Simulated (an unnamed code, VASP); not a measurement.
## SrMn2As2: VASP beside the unnamed code

One calculation is typed for both programs; each brings its own data sets and cutoff. How far apart do they land?

Calculated with the unnamed code; plane waves, with VASP 6.6.1 beside it; single point at PBEsol, single point at LDA and single point at PBE.

### 1. Starting point

It takes space group P-3m1 (No. 164, trigonal). Conventional cell: a = 4.076 Å, b = 4.076 Å, c = 7.351 Å, α = 90.00°, β = 90.00°, γ = 120.00°. Nearest to Sr lie 6 As at 3.14 Å. As has 4 Mn at 2.43 to 2.48 Å and 3 Sr at 3.14 Å nearest. Nearest to Mn lie 4 As at 2.43 to 2.48 Å. Farther neighbours are not listed.

As a file:

```xyz
5
Lattice="4.0763 0.0000 0.0000 -2.0382 3.5302 0.0000 0.0000 0.0000 7.3515" Properties=species:S:1:pos:R:3 pbc="T T T"
Sr    0.0000    0.0000    0.0000
As    0.0000    2.3535    2.0734
As    2.0382    1.1767    5.2780
Mn    0.0000    2.3535    4.5014
Mn    2.0382    1.1767    2.8500
```

### 2. VASP: single point, PBEsol

A single point gives forces, pressure and levels at one fixed geometry, so differences don't come from the geometry; what else differs is listed under the comparison.

Lines of VASP's logs that name or quote its potential files are left out.

Contents of INCAR:

```
SYSTEM = SrMn2As2
PREC = Accurate
ENCUT = 400
EDIFF = 1E-07
NELM = 200
ISMEAR = 1
SIGMA = 0.15
LREAL = .FALSE.
ALGO = Normal
GGA = PS
NBANDS = 31
ISPIN = 2
MAGMOM = 0 0 0 4.8 -4.8
LASPH = .TRUE.
LMAXMIX = 4
LORBIT = 11
LWAVE = .FALSE.
LCHARG = .FALSE.
KPAR = 8
```

Contents of POSCAR:

```
SrMn2As2
1.0
    4.0763099881      0.0000000000      0.0000000000
   -2.0381549941      3.5301880034      0.0000000000
    0.0000000000      0.0000000000      7.3514670000
Sr As Mn
1 2 2
Direct
    0.0000000000      0.0000000000      0.0000000000
    0.3333333333      0.6666666667      0.2820430000
    0.6666666667      0.3333333333      0.7179570000
    0.3333333333      0.6666666667      0.6123170000
    0.6666666667      0.3333333333      0.3876830000
```

Contents of KPOINTS:

```
Automatic mesh
0
Gamma
8 8 4
0 0 0
```

Potentials, in the order of the species: Sr_sv, As and Mn_pv (PBE family, release 64).

Launch:

```bash
> mpirun -np 8 vasp_std
```

Numbers of over 12 decimals in the logs are rounded to 6 here.

The log of the run:

```text
[banner, memory and clock lines left out]
running    8 mpi-ranks, on    1 nodes
 distrk:  each k-point on    1 cores,    8 groups
 distr:  one band on    1 cores,    1 groups

 POSCAR found type information on POSCAR SrAsMn
 POSCAR found :  3 types and       5 ions
|                                                                             |
|           W    W    AA    RRRRR   N    N  II  N    N   GGGG   !!!           |
|           W    W   A  A   R    R  NN   N  II  NN   N  G    G  !!!           |
|           W    W  A    A  R    R  N N  N  II  N N  N  G       !!!           |
|           W WW W  AAAAAA  RRRRR   N  N N  II  N  N N  G  GGG   !            |
|           WW  WW  A    A  R   R   N   NN  II  N   NN  G    G                |
|           W    W  A    A  R    R  N    N  II  N    N   GGGG   !!!           |
|                                                                             |
|     For optimal performance we recommend to set                             |
|       NCORE = 2 up to number-of-cores-per-socket                            |
|     NCORE specifies how many cores store one orbital (NPAR=cpu/NCORE).      |
|     This setting can greatly improve the performance of VASP for DFT.       |
|     The default, NCORE=1 might be grossly inefficient on modern             |
|     multi-core architectures or massively parallel machines. Do your        |
|     Unfortunately you need to use the default for GW and RPA                |
|     calculations (for HF NCORE is supported but not extensively tested      |
|     yet).                                                                   |
|                                                                             |

|                                                                             |
|               ----> ADVICE to this user running VASP <----                  |
|                                                                             |
|     You enforced a specific xc type in the INCAR file but a different       |
|     [... a line on the potential file left out ...]
|     I HOPE YOU KNOW WHAT YOU ARE DOING!                                     |
|                                                                             |

 LDA part: xc-table for (Slater+PW92), standard interpolation
 POSCAR, INCAR and KPOINTS ok, starting setup
 FFT: planning ... GRIDC
 FFT: planning ... GRID_SOFT
 FFT: planning ... GRID
 WAVECAR not read
 entering main loop
       N       E                     dE             d eps       ncg     rms          rms(c)
DAV:   1     0.389613508739E+03    0.38961E+03   -0.21500E+04  4780   0.127E+03
DAV:   2    -0.917144684235E+01   -0.39878E+03   -0.38195E+03  4526   0.375E+02
DAV:   3    -0.361500159705E+02   -0.26979E+02   -0.26221E+02  5430   0.100E+02
DAV:   4    -0.371847817322E+02   -0.10348E+01   -0.10296E+01  6923   0.169E+01
DAV:   5    -0.372091249063E+02   -0.24343E-01   -0.24332E-01  5598   0.223E+00    0.301E+01
DAV:   6    -0.381027163142E+02   -0.89359E+00   -0.57351E+01  5986   0.596E+01    0.256E+01
DAV:   7    -0.341311942020E+02    0.39715E+01   -0.33477E+01  5385   0.548E+01    0.137E+01
DAV:   8    -0.340567373268E+02    0.74457E-01   -0.34173E+00  5178   0.109E+01    0.747E+00
DAV:   9    -0.339260647841E+02    0.13067E+00   -0.10481E+00  5795   0.841E+00    0.239E+00
DAV:  10    -0.339434510522E+02   -0.17386E-01   -0.16841E-01  6221   0.205E+00    0.898E-01
DAV:  11    -0.339484602499E+02   -0.50092E-02   -0.19406E-02  5212   0.102E+00    0.350E-01
DAV:  12    -0.339502476192E+02   -0.17874E-02   -0.68796E-03  5777   0.481E-01    0.157E-01
DAV:  13    -0.339503021227E+02   -0.54503E-04   -0.51814E-04  5405   0.175E-01    0.931E-02
DAV:  14    -0.339502907755E+02    0.11347E-04   -0.20840E-04  6552   0.109E-01    0.425E-02
DAV:  15    -0.339502946612E+02   -0.38857E-05   -0.69989E-05  6033   0.494E-02    0.166E-02
DAV:  16    -0.339502954623E+02   -0.80113E-06   -0.86417E-06  5534   0.244E-02    0.987E-03
DAV:  17    -0.339502955687E+02   -0.10640E-06   -0.54360E-06  6540   0.151E-02    0.304E-03
DAV:  18    -0.339502955668E+02    0.18772E-08   -0.48729E-07  4445   0.503E-03
   1 F= -.33950296E+02 E0= -.33949818E+02  d E =-.143237E-02  mag=    -0.0000
```

From OUTCAR (step 2):

```text
ion  position               nearest neighbor table
   1  0.000  0.000  0.000-   2 3.14   3 3.14   3 3.14   2 3.14   3 3.14   2 3.14   4 3.70   5 3.70
                             5 3.70   4 3.70   4 3.70   5 3.70
   2  0.333  0.667  0.282-   4 2.43   5 2.48   5 2.48   5 2.48   1 3.14   1 3.14   1 3.14
   3  0.667  0.333  0.718-   5 2.43   4 2.48   4 2.48   4 2.48   1 3.14   1 3.14   1 3.14
   4  0.333  0.667  0.612-   2 2.43   3 2.48   3 2.48   3 2.48   5 2.88   5 2.88   5 2.88   1 3.70
                             1 3.70   1 3.70
   5  0.667  0.333  0.388-   3 2.43   2 2.48   2 2.48   2 2.48   4 2.88   4 2.88   4 2.88   1 3.70
                             1 3.70   1 3.70

  LATTYP: Found a hexagonal cell.
 ALAT       =     4.0763099881
 C/A-ratio  =     1.8034612239

 Subroutine GETGRP returns: Found 12 space group operations
 (whereof 12 operations were pure point group operations)

The static configuration has the point symmetry D_3d.

 Found     35 irreducible k-points:

   k-points           NKPTS =     35   k-points in BZ     NKDIM =     35   number of bands    NBANDS=     31

   dimension x,y,z NGX =    28 NGY =   28 NGZ =   48
   dimension x,y,z NGXF=    56 NGYF=   56 NGZF=   96

   ENCUT  =  400.0 eV  29.40 Ry    5.42 a.u.   6.65  6.65 11.99*2*pi/ulx,y,z

   NELECT =      46.0000    total number of electrons

 k-points in reciprocal lattice and weights: Automatic mesh
   0.00000000  0.00000000  0.00000000       0.004
   0.12500000  0.00000000  0.00000000       0.023
   0.25000000  0.00000000  0.00000000       0.023
   0.37500000  0.00000000  0.00000000       0.023
   0.50000000  0.00000000  0.00000000       0.012
   0.12500000  0.12500000  0.00000000       0.023
   0.25000000  0.12500000  0.00000000       0.047
   0.37500000  0.12500000  0.00000000       0.047
   0.25000000  0.25000000  0.00000000       0.023
[...]
0.25000000  0.25000000  0.50000000       0.023
   0.37500000  0.25000000  0.50000000       0.023

 average (electrostatic) potential at core
       1 -35.9973       2 -48.9852       3 -48.9852       4 -69.5791       5 -69.5791

 E-fermi :   5.0798

 spin component 1
 k-point     1 :       0.0000    0.0000    0.0000
  band No.  band energies     occupation
    ...
     17       2.0122      1.00000
     18       2.0122      1.00000
     19       3.2146      1.00000
     20       3.2146      1.00000
     21       4.4258      1.00000
     22       5.3380     -0.01764
     23       5.3380     -0.01764
     24       6.1915     -0.00000
     25       6.1915     -0.00000
     26       6.2456     -0.00000
    ...

 k-point     2 :       0.1250    0.0000    0.0000
  band No.  band energies     occupation
    ...
     18       2.0250      1.00000
     19       3.0216      1.00000
     20       3.1994      1.00000
     21       4.3709      1.00000
     22       4.8260      1.01888
     23       5.1256      0.25484
     24       5.5936     -0.00001
     25       6.1741     -0.00000
     26       6.5786     -0.00000
     27       6.9438     -0.00000
    ...

 k-point     3 :       0.2500    0.0000    0.0000
  band No.  band energies     occupation
    ...
     19       2.7476      1.00000
     20       3.1652      1.00000
     21       3.8284      1.00000
     22       4.2638      1.00000
     23       4.6164      1.00006
     24       5.1466      0.16166
     25       6.1490     -0.00000
     26       6.2598     -0.00000
     27       6.8440     -0.00000
     28       7.1645     -0.00000
    ...

 k-point     4 :       0.3750    0.0000    0.0000
  band No.  band energies     occupation
    ...
     20       3.1344      1.00000
     21       3.2310      1.00000
     22       3.8948      1.00000
     23       4.1103      1.00000
     24       4.9462      1.00976
     25       5.9714     -0.00000
     26       6.0715     -0.00000
     27       6.1816     -0.00000
     28       6.9098     -0.00000
     29       7.9328     -0.00000
    ...

 k-point     5 :       0.5000    0.0000    0.0000
  band No.  band energies     occupation
    ...
     20       2.9509      1.00000
     21       3.1232      1.00000
     22       3.6671      1.00000
     23       3.8856      1.00000
     24       4.9253      1.02797
     25       5.8243     -0.00000
     26       5.9708     -0.00000
     27       6.0154     -0.00000
     28       6.8416     -0.00000
     29       7.9347     -0.00000
    ...

 k-point     6 :       0.1250    0.1250    0.0000
  band No.  band energies     occupation
    ...
     19       2.8314      1.00000
     20       3.1187      1.00000
     21       4.1623      1.00000
     22       4.2058      1.00000
     23       4.7181      1.00170
     24       5.3060     -0.02729
     25       6.1188     -0.00000
     26       6.4316     -0.00000
     27       6.8840     -0.00000
     28       7.1556     -0.00000
    ...

  Total        0.5819339      0.5819339     -2.2360768     -0.0000000      0.0000000     -0.0000000
  in kB        8.8134347      8.8134347    -33.8655592     -0.0000000      0.0000000     -0.0000000
  external PRESSURE =      -5.4128966 kB  Pullay stress =       0.0000000 kB

  energy-cutoff  :      400.00
  volume of cell :      105.79
      direct lattice vectors                 reciprocal lattice vectors
     4.076309988  0.000000000  0.000000000     0.245319910  0.141635516  0.000000000
    -2.038154994  3.530188003  0.000000000     0.000000000  0.283271032  0.000000000
     0.000000000  0.000000000  7.351467000     0.000000000  0.000000000  0.136027272

 POSITION                                       TOTAL-FORCE (eV/Angst)
 -----------------------------------------------------------------------------------
      0.00000      0.00000      0.00000        -0.000000      0.000000      0.000000
     -0.00000      2.35346      2.07343        -0.000000      0.000000      0.001512
      2.03815      1.17673      5.27804        -0.000000     -0.000000     -0.001512
     -0.00000      2.35346      4.50143         0.000000     -0.000000     -0.341039
      2.03815      1.17673      2.85004         0.000000      0.000000      0.341039
 -----------------------------------------------------------------------------------
    total drift:                               -0.000000      0.000000      0.000000

  FREE ENERGIE OF THE ION-ELECTRON SYSTEM (eV)
  ---------------------------------------------------
  free  energy   TOTEN  =       -33.9502955668 eV

  energy  without entropy=      -33.9488631977  energy(sigma->0) =      -33.94981811

 total charge
# of ion       s       p       d       tot
------------------------------------------
    1        2.014   5.744   0.247   8.005
    2        1.203   1.641   0.041   2.884
    3        1.203   1.641   0.041   2.884
    4        0.296   6.264   5.032  11.592
    5        0.296   6.264   5.032  11.592
--------------------------------------------------
tot          5.012  21.554  10.392  36.958

 magnetization (x)
# of ion       s       p       d       tot
------------------------------------------
    1        0.000   0.000   0.000   0.000
    2        0.000   0.028  -0.010   0.018
    3       -0.000  -0.028   0.010  -0.018
    4        0.040   0.053   3.325   3.419
    5       -0.040  -0.053  -3.325  -3.419
--------------------------------------------------
tot          0.000   0.000  -0.000  -0.000

[... 1 further part left out ...]
```

The magnetic state follows from one typed start and may not be the lowest.

(Part 1 of 3 ends here.)

[Lines on the potential files, build, host, timing and source positions are cut from VASP's logs without a mark.]

[Logs are printed without paths, hosts, clocks, repeated set-up lines and the standing remarks that a program may print on its own settings, such as how far it seeks lower states.]

[Hosts, paths, dates, database ids (printed as entryN), source tags and the programs' standing remarks are cut or masked in the printed files.]
